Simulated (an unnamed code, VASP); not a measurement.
# CaMn2Bi2: VASP beside the unnamed code

One calculation is typed for both programs; each brings its own data sets and cutoff. How far apart do they land?

Main program and level: unnamed code; plane waves, with VASP 6.6.1 beside it; single point at HSE06.

### Step 1. Set-up

Symmetry: P-3m1, No. 164, trigonal system. Conventional cell: a = 4.626 Å, b = 4.626 Å, c = 7.729 Å, α = 90.00°, β = 90.00°, γ = 120.00°. Nearest to Bi lie 4 Mn at 2.86 to 2.87 Å and 3 Ca at 3.29 Å. Nearest to Mn lie 4 Bi at 2.86 to 2.87 Å. Ca has 6 Bi at 3.29 Å nearest. Farther neighbours are not listed.

### Step 2. The unnamed code: single point, HSE06

The unnamed code runs on its default PAW (the set named soft_2) files.

A single point gives forces, pressure and levels at one fixed geometry, so differences don't come from the geometry; what else differs is listed under the comparison.

The input, input.yaml:

```yaml
crystal:
  lattice:
    - [4.6263818529, 0.0, 0.0]
    - [-2.3131909265, 4.0065642123, 0.0]
    - [0.0, 0.0, 7.728792]
  atoms:
    - { symbol: Bi, position: [0.3333333333, 0.6666666667, 0.751191] }
    - { symbol: Bi, position: [0.6666666667, 0.3333333333, 0.248809] }
    - { symbol: Mn, position: [0.3333333333, 0.6666666667, 0.379265], spin: 4.8 }
    - { symbol: Mn, position: [0.6666666667, 0.3333333333, 0.620735], spin: 4.8 }
    - { symbol: Ca, position: [0.0, 0.0, 0.0] }
hamiltonian:
  xc: { exchange: pbe, correlation: pbe, exx: { coeff: 0.25, omega: 0.2 } }
  pseudopotentials: { kind: paw }
magnetization:
  spin_polarized: true
kpoints:
  mp_grid: { grid: [5, 5, 3] }
scf:
  occupations: { method: methfessel_paxton, width: 0.15 }
  n_extra_bands: 11
output:
  forces: true
  stress: true
  eigenvalues: true
```

Started as:

```console
dft run input.yaml --threads 4 --pin off --max-ram 9216MiB --backend cpu --events-out ev --progress --plain --runs-dir out
```

Numbers of over 12 decimals in the logs are rounded to 6 here.

The program printed:

```text
Warning: the band count 46 (scf.n_extra_bands) hosts the net moment |M| = 9.6000 μB (N_el = 70) but caps the reachable moment at 2·n_bands − N_el = 22.0000 μB, below the 48 bands that the automatic rule leaves for it — a moment growing past the seed, or the majority channel's smearing tail, pins there with fewer empty majority states than that count leaves; raise or omit scf.n_extra_bands unless the cap is intended
Warning: output.stress: scf.convergence.dr2_threshold = 1e-7 eV (the SCF's general default) is looser than the 5e-10 eV advised for a printed stress (1e-10 eV for each atom of the cell: 5). What an SCF threshold leaves in a stress goes as its square root, and in the free energy as the threshold itself, and one threshold admits the most on a small cell: [figures from the program's tests cut] Set scf.convergence.dr2_threshold to 5e-10 eV or tighter. The threshold is an SCF's pass mark: one that does not reach it within its budget of iterations ends unconverged, or closes short of it on a stop that the run arms, and scf.convergence.dr2_threshold's page says what that costs each kind of run
Warning: output.stress: scf.exx.energy_threshold = 1e-6 eV is looser than the 5e-8 eV advised for a stress under a hybrid functional (1e-8 eV for each atom of the cell: 5). Every SCF of the exchange loop can meet its threshold on dr2 while the loop round them stops early: no threshold on dr2 bounds what that leaves in the stress. Set scf.exx.energy_threshold to 5e-8 eV or tighter. The threshold is the loop's pass mark: a loop that does not reach it within its budget of cycles ends unconverged, and scf.exx.energy_threshold's page has the law
scf.n_extra_bands = 11 over 35 filled bands (N_el = 70.0): the run solves 46 bands
Engine: dft, aarch64-unknown-linux-gnu
Pseudopotentials: kind: paw
Pseudopotential: Bi, paw, valence charge 15, recommended cutoff 420 eV (normal), Bi.paw
Pseudopotential: Mn, paw, valence charge 15, recommended cutoff 420 eV (normal), Mn.paw
Pseudopotential: Ca, paw, valence charge 10, recommended cutoff 420 eV (normal), Ca.paw
Functional definition: unnamed
  parameter a_1 = 0.25
  parameter omega_1 = 0.2/angstrom
  exchange = pbe_x + (-a_1)*pbe_x_sr(omega_1) + a_1*exact_x_sr(omega_1)
  correlation = pbe_c
Crystal: 5 atoms, lattice volume = 143.260 Å³
Basis set: ecut = 420 eV, 2791 PW (Γ), exchange–correlation on 64×64×108 points (8 copies of the dense FFT grid, shifted against one another)
Bands: 46, of which v1, the nominal top of the filled ones, is band 35 counted from 1 (34 counted from 0)
Symmetry: 12 space group operations
Space group: P-3m1 (ITA 164), of the structure as read, at distance tolerance 5.2e-5 Å
Magnetic group: BNS 164.85 (UNI 1315), of the structure as read, at distance tolerance 5.2e-5 Å
k-points: 12 of 75
Non-local potential: Bi, projectors of the file, l = 0: 2, l = 1: 2, l = 2: 2, l = 3: 2
Non-local potential: Mn, projectors of the file, l = 0: 3, l = 1: 2, l = 2: 3, l = 3: 1
Non-local potential: Ca, projectors of the file, l = 0: 3, l = 1: 2, l = 2: 2
PAW form: soft (Blöchl's): semilocal exchange-correlation on the pseudo side does not see the compensation charge
PAW frozen core: Bi, regenerated for the run's functional, and the local potential with it (the file was generated under x = pbe(κ = 0.804, μ = 0.219515), c = pbe(β = 0.066725))
PAW frozen core: Mn, regenerated for the run's functional, and the local potential with it (the file was generated under x = pbe(κ = 0.804, μ = 0.219515), c = pbe(β = 0.066725))
PAW frozen core: Ca, regenerated for the run's functional, and the local potential with it (the file was generated under x = pbe(κ = 0.804, μ = 0.219515), c = pbe(β = 0.066725))
PAW one-centre angular grid: Bi, 590 points (default); XC on 64 Gauss nodes
PAW one-centre angular grid: Mn, 590 points (default); XC on 64 Gauss nodes
PAW one-centre angular grid: Ca, 110 points (default); XC on 64 Gauss nodes
Initial density: superposition of atomic densities (chi_scale 0.1, normalization cell, long waves kept (reshape's long-wave potential 0.06 eV rms))
Starting moments: Σ|m| = 9.6 μB on 2 of 5 sites
Initial wavefunctions: pseudopotential atomic-orbital guess
Functional: x = pbe(κ = 0.804, μ = 0.219515), c = pbe(β = 0.066725), warm-up for x = pbe(κ = 0.804, μ = 0.219515) + 0.25 (exact − pbe) at short range (hse, ω = 0.2 Å⁻¹), c = pbe(β = 0.066725)
iter 1 solved again at ethr=1.91e-2 eV; its pass at ethr=1.00e-1 eV (dr2=1.34e1 eV) is discarded
SCF iter   1: F=—  HF=-34408.666321 eV  |F-HF|=—  |Δ(HF+E_count)|=         —  Δρ=7.92e-2 (↑2.08e-2 ↓7.92e-2)  dr2=1.31e1  dr2_m=1.74e0  M=7.574 μB ∫|m|=7.942 μB  β_m=0.30  ethr=1.91e-2  ⟨swp⟩=3.0  Hψ=5674  notcnv=0
preconditioner: auto → Kerker (q_TF=auto, 2.421 Å⁻¹)  [metal: Δε(μ)=0.016 eV  Ē_g=12.610 eV  σ=0.150 eV  W_gap=0.09  n_scr=34 (ndim 8)  ℏωp=21.0 eV  f_vac=0.005  D(μ)=10.83/eV (n_scr^D=134)]
spin=Collinear: Kerker preconditioning applied to the charge; magnetization (m = ρ↑ − ρ↓) channel mixes plain (no charge-response kernel on spin).
[...]
SCF iter   3: F=—  HF=-34416.478093 eV  |F-HF|=—  |Δ(HF+E_count)|=   4.53e-9  S|Δr|=    0.00e0  Δρ=2.16e-6 (↑2.16e-6 ↓2.00e-6)  dr2=5.97e-9  dr2_m=4.97e-9  M=9.946 μB ∫|m|=10.032 μB  β_m=0.60  ethr=2.64e-11  ⟨swp⟩=5.9  Hψ=2873  notcnv=0  defer=5
SCF iter   4: F=—  HF=-34416.478093 eV  |F-HF|=—  |Δ(HF+E_count)|=   1.40e-9  S|Δr|=    0.00e0  Δρ=6.47e-7 (↑6.47e-7 ↓3.94e-7)  dr2=3.98e-9  dr2_m=2.67e-10  M=9.946 μB ∫|m|=10.032 μB  β_m=0.65  ethr=8.38e-12  ⟨swp⟩=5.0  Hψ=2825  notcnv=0  defer=3
SCF iter   5: F=—  HF=-34416.478093 eV  |F-HF|=—  |Δ(HF+E_count)|=  5.53e-10  S|Δr|=    0.00e0  Δρ=2.15e-7 (↑1.40e-7 ↓2.15e-7)  dr2=8.89e-10  dr2_m=6.81e-12  M=9.946 μB ∫|m|=10.032 μB  β_m=0.63  ethr=5.51e-12  ⟨swp⟩=4.2  Hψ=2231  notcnv=0  defer=3
SCF iter   6: F=-34416.478093 eV  HF=-34416.478093 eV  |F-HF|=7.28e-12  |Δ(HF+E_count)|=  2.04e-10  S|Δr|=    0.00e0  Δρ=7.06e-8 (↑7.06e-8 ↓6.61e-8)  dr2=2.98e-11  dr2_m=5.02e-12  M=9.946 μB ∫|m|=10.032 μB  ethr=1.74e-12 (applied; sched 1.24e-12)  ⟨swp⟩=3.6  Hψ=2093  notcnv=0  defer=1
SCF 6 converged in 6 iterations: F = -34416.478093 eV  dr2 = 2.98e-11
  Residual-converged pass: ⟨swp⟩=3.1  Hψ=2601  notcnv=0  max |occ|·‖R‖ = 2.7e-7 eV (tolerance 2.7e-7 eV)  dr2=3.05e-11  dr2_m=5.77e-12  dr2_onsite=3.99e-12  max |Δocc| = 5.6e-13
hybrid outer 5: dexx = +4.252e-7 eV, tail = 6.85e-8 eV, Δε = 5.84e-4 eV (about 2.62e-4 eV left of the loop's levels), ΔF = 6.21e-4 eV/Å (tail 1.56e-3)
Exchange kernel: α = 0.2500, screened, ω = 0.2000 Å⁻¹, Wigner–Seitz truncation, v(0) = 1130.3232 eV·Å³, q-mesh 5×5×3, nearest image of the exchange supercell L = 23.13 Å, pair-density grid 24×24×36, without the augmentation charges, whose exchange is taken in its separable form by FFT convolution over the k-point mesh (sized by the pseudopotential files, 27×27×54 at the most), smooth part of the exact exchange by density-matrix convolution
Frozen-core exchange: fock
SCF iter   1: F=—  HF=-34416.478093 eV  |F-HF|=—  |Δ(HF+E_count)|=         —  Δρ=8.57e-7 (↑8.57e-7 ↓4.52e-7)  dr2=4.53e-9  dr2_m=4.32e-10  M=9.946 μB ∫|m|=10.032 μB  β_m=0.30  ethr=4.17e-10  ⟨swp⟩=9.2  Hψ=3682  notcnv=0
SCF iter   2: F=—  HF=-34416.478093 eV  |F-HF|=—  |Δ(HF+E_count)|=   1.01e-8  S|Δr|=    0.00e0  Δρ=6.85e-7 (↑6.85e-7 ↓6.30e-7)  dr2=1.12e-9  dr2_m=4.60e-10  M=9.946 μB ∫|m|=10.032 μB  β_m=0.38  ethr=5.37e-12  ⟨swp⟩=6.5  Hψ=3076  notcnv=0  defer=5
SCF iter   3: F=—  HF=-34416.478093 eV  |F-HF|=—  |Δ(HF+E_count)|=  3.71e-10  S|Δr|=    0.00e0  Δρ=4.89e-7 (↑4.89e-7 ↓4.39e-7)  dr2=2.47e-10  dr2_m=2.49e-10  M=9.946 μB ∫|m|=10.032 μB  β_m=0.59  ethr=2.11e-12 (applied; sched 1.49e-12)  ⟨swp⟩=5.7  Hψ=2726  notcnv=0  defer=10
SCF iter   4: F=-34416.478093 eV  HF=-34416.478093 eV  |F-HF|=7.28e-11  |Δ(HF+E_count)|=  9.46e-11  S|Δr|=    0.00e0  Δρ=1.77e-7 (↑1.77e-7 ↓1.72e-7)  dr2=1.08e-10  dr2_m=3.30e-11  M=9.946 μB ∫|m|=10.032 μB  ethr=1.71e-12 (applied; sched 1.00e-12)  ⟨swp⟩=3.2  Hψ=2078  notcnv=0
SCF 7 converged in 4 iterations: F = -34416.478093 eV  dr2 = 1.08e-10
  Residual-converged pass: ⟨swp⟩=3.4  Hψ=2391  notcnv=0  max |occ|·‖R‖ = 2.6e-7 eV (tolerance 2.7e-7 eV)  dr2=1.10e-10  dr2_m=3.54e-11  dr2_onsite=2.14e-11  max |Δocc| = 1.8e-13
hybrid outer 6: dexx = +3.176e-8 eV, tail = 5.93e-9 eV, Δε = 1.21e-4 eV (about 6.14e-5 eV left of the loop's levels), ΔF = 1.53e-4 eV/Å (tail 2.51e-4)
this state was not tested for a lower state beside it, because the functional holds exact exchange (a hybrid, or Hartree-Fock), whose exchange loop this test does not read (fock_operator); the stability check (scf.self_checks: high) cannot read this state: a pseudopotential is PAW: the check reads norm-conserving sets alone
hybrid SCF converged: 6 outer / 38 inner (+21 warm-up), last move |dexx| = 3.18e-8 eV, tail = 5.93e-9 eV
Magnetization: 9.9457 μB (39.9728 up, 30.0272 down)
Absolute magnetization: 10.0347 μB (∫|ρ↑−ρ↓|, with the PAW one-centre terms)
Spin contamination: 0.0765 ħ² per cell (⟨S²⟩ above its minimum at these occupations)
Per-site moments (μB) at R_I (Å): [(0.0060835, 1.177691), (0.0060835, 1.177691), (4.582496, 1.177691), (4.582496, 1.177691), (0.051694, 1.357643)]
Free energy (F): -34416.478093 eV
Frozen-core exchange: fock
Harris-Foulkes:  -34416.478093 eV  (|F-HF|=7.28e-11)
Internal energy: -34416.477660 eV  (E = F + TS)
E sigma→0 (E₀):  -34416.477985 eV
Entropy (-TS):   -0.000433 eV (-0.087 meV/atom)
Fermi energy:    9.825266 eV
--- Per-component energies (eV) ---
  E_band       = -1184.951932
  E_kinetic    = 1478.901640
  E_local      = -9379.502040  (includes V_loc(G=0)·N_el)
  E_nonlocal   = 1687.704397
  E_hartree    = 3596.514874
  E_xc         = -526.942160
  E_vxc        = -587.557279  (∫ρ·V_xc dr)
  E_exx        = -233.097356  (= α·E_x^exact, valence–valence)
  E_paw        = -24712.196091  (= ΣΔE_a)
  E_vpaw       = -1111.332595  (= ΣTr[D̂ρ^β])
  E_aug_tail   = -0.000909  (compensation charges beyond the density's cutoff)
  E_ewald      = -6327.619307
  E_core_change = -0.240708  (= ΣΔE_core)
  E_smearing   = -0.000433  (= −TS)
  E_closure    = 0.000001  (closes the sum)
  Σ components = -34416.478093   (vs F -34416.478093, Δ=-7.28e-12)
--- Forces (eV/Å), atoms counted from 1 ---
  atom   1  Bi    -0.00000000     0.00000000     0.31211861
  atom   2  Bi     0.00000000    -0.00000000    -0.31211861
  atom   3  Mn    -0.00000000     0.00000000    -0.13720428
  atom   4  Mn     0.00000000    -0.00000000     0.13720428
  atom   5  Ca     0.00000000    -0.00000000     0.00000000
  max |Σ_I F_I| component: 9.25e-18 eV/Å
--- Stress (GPa, compression-positive) ---
        1.873625       0.000000      -0.000000
        0.000000       1.873625       0.000000
        0.000000       0.000000       1.119155
  P = ⅓ Tr σ = 1.6221 GPa (16.221 kbar)
--- Band table (eV; the first three rows and the last of 24) ---
  k-point 0 ↑: bands = [... 31 lower, 3.5118, 3.8126, 3.8126, 4.0574, 8.3735, 8.3735, 9.6531, 9.9902, ... 7 higher]
  k-point 1 ↑: bands = [... 31 lower, 3.6228, 3.8094, 3.8094, 4.7397, 7.7475, 8.6690, 8.6690, 9.4295, ... 7 higher]
  k-point 2 ↑: bands = [... 31 lower, 3.5795, 3.6803, 3.7923, 4.4792, 6.5437, 7.4760, 7.8996, 9.0399, ... 7 higher]
  k-point 11 ↓: bands = [... 31 lower, 10.6043, 10.6894, 10.8739, 11.5217, 11.8353, 11.9702, 12.0593, 12.1890, ... 7 higher]
```

Run time: 2.8 min. Hardware: 4 threads of Arm Neoverse V1, shared host; peak memory 2.9 GiB.

Reading the cycles: dr2 is the Hartree energy of the density residual (eV), the measure of convergence; HF is the Harris–Foulkes estimate of the energy, which meets the free energy F at convergence.

The run ends at a pressure of 1.62 GPa, with forces up to 0.31 eV/Å.

(Continued in part 2 of 2.)

[Lines on the potential files, build, host, timing and source positions are cut from VASP's logs without a mark.]

[Logs are printed without paths, hosts, clocks, repeated set-up lines and the standing remarks that a program may print on its own settings, such as how far it seeks lower states.]

[Hosts, paths, dates, database ids (printed as entryN), source tags and the programs' standing remarks are cut or masked in the printed files.]
